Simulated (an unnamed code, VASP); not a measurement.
# YCu2S2: VASP beside the unnamed code

The input INCAR:

```
SYSTEM = YCu2S2
PREC = Accurate ; ENCUT = 520
EDIFF = 1E-7 ; ISMEAR = -1
SIGMA = 0.05 ; LREAL = .FALSE.
LASPH = .TRUE. ; NELM = 80
ALGO = Normal ; ISIF = 2
LWAVE = .FALSE. ; LCHARG = .TRUE.
GGA = PE ; LELF = .TRUE.
LVHAR = .TRUE. ; NBANDS = 30
```

Contents of KPOINTS:

```
regular mesh
0
G
  8 8 4
  0 0 0
```

File POSCAR:

```
YCu2S2
1.0
    3.9274043162      0.0000000000      0.0000000000
   -1.9637021581      3.4012319087      0.0000000000
    0.0000000000      0.0000000000      6.4141120000
Y Cu S
1 2 2
Direct
   -0.0126260000     -0.0064330000      0.0019530000
    0.3285810000      0.6641520000      0.3371090000
    0.6767740000      0.3365920000      0.6638030000
    0.3331450000      0.6618850000      0.7338420000
    0.6761830000      0.3355740000      0.2696690000
```

The input input.yaml:

```yaml
crystal:
  lattice:
    - [3.9274043162, 0.0, 0.0]
    - [-1.9637021581, 3.4012319087, 0.0]
    - [0.0, 0.0, 6.414112]
  atoms:
    - { symbol: "Y", position: [-0.012626, -0.006433, 0.001953] }
    - { symbol: Cu, position: [0.328581, 0.664152, 0.337109] }
    - { symbol: Cu, position: [0.676774, 0.336592, 0.663803] }
    - { symbol: S, position: [0.333145, 0.661885, 0.733842] }
    - { symbol: S, position: [0.676183, 0.335574, 0.269669] }
hamiltonian:
  xc: pbe
  pseudopotentials: { kind: paw }
kpoints:
  mp_grid: { grid: [8, 8, 4] }
scf:
  occupations: { method: fermi_dirac, width: 0.05 }
output:
  forces: true
  stress: true
  eigenvalues: true
  write_density: true
  write_potential: true
  elf: true
  volumetric_format: npy
```

Change from the starting cell: atoms moved at random, drawn with an rms of 0.05 Å.

Alike in both runs: task single point; functional PBE; k mesh 8 × 8 × 4; occupations fermi-dirac, width 0.05 eV; no spin polarisation.

|  | VASP | unnamed code |
| --- | --- | --- |
| version | VASP 6.6.1 | unnamed code |
| potentials or method | VASP PAW PBE potentials, release 64 (Y_sv, Cu, S) | unnamed-code PAW |
| plane-wave cutoff (eV) | 520 | 420 |
| valence electrons in the cell | 45 | 61 |

```tsv
	VASP	unnamed code	unnamed code less VASP
gap on the k mesh at the Fermi level (eV)	none	none	-
pressure (GPa)	0.6	0.6	-0.05
largest component of the traceless stress (GPa)	0.59	0.58	-0.008
rms of the force components (eV/Å)	0.150	0.149	-0.0009
```

Atom by atom the forces differ by 0.008 eV/Å (rms over components). A gap of «none» marks a metal or a gap that the smearing closes. With one functional, cell and mesh, what is left measures potentials, basis and numerics. The two sets of potentials don't hold the same shells in valence.

Caveats: the run has no spin polarisation.

Time and hardware:

|  | VASP | unnamed code |
| --- | --- | --- |
| wall time | not given | 44 s |
| run on | 1 core | 2 threads |
| processor | Intel Xeon Platinum 8488C (Sapphire Rapids) | Intel Xeon at 2.5 GHz (Skylake/Cascade Lake) |
| launch command | `mpirun -np 1 vasp_std > vasp.out` | `dft run input.yaml --threads 2 --pin off --max-ram 5120MiB --backend cpu --events-out ev --progress --plain --runs-dir out` |

Each time is that of a single run on a host shared with other jobs, which can slow it. A run may also have computed things that aren't shown. The unnamed code was a development build. These times show the scale of the cost.
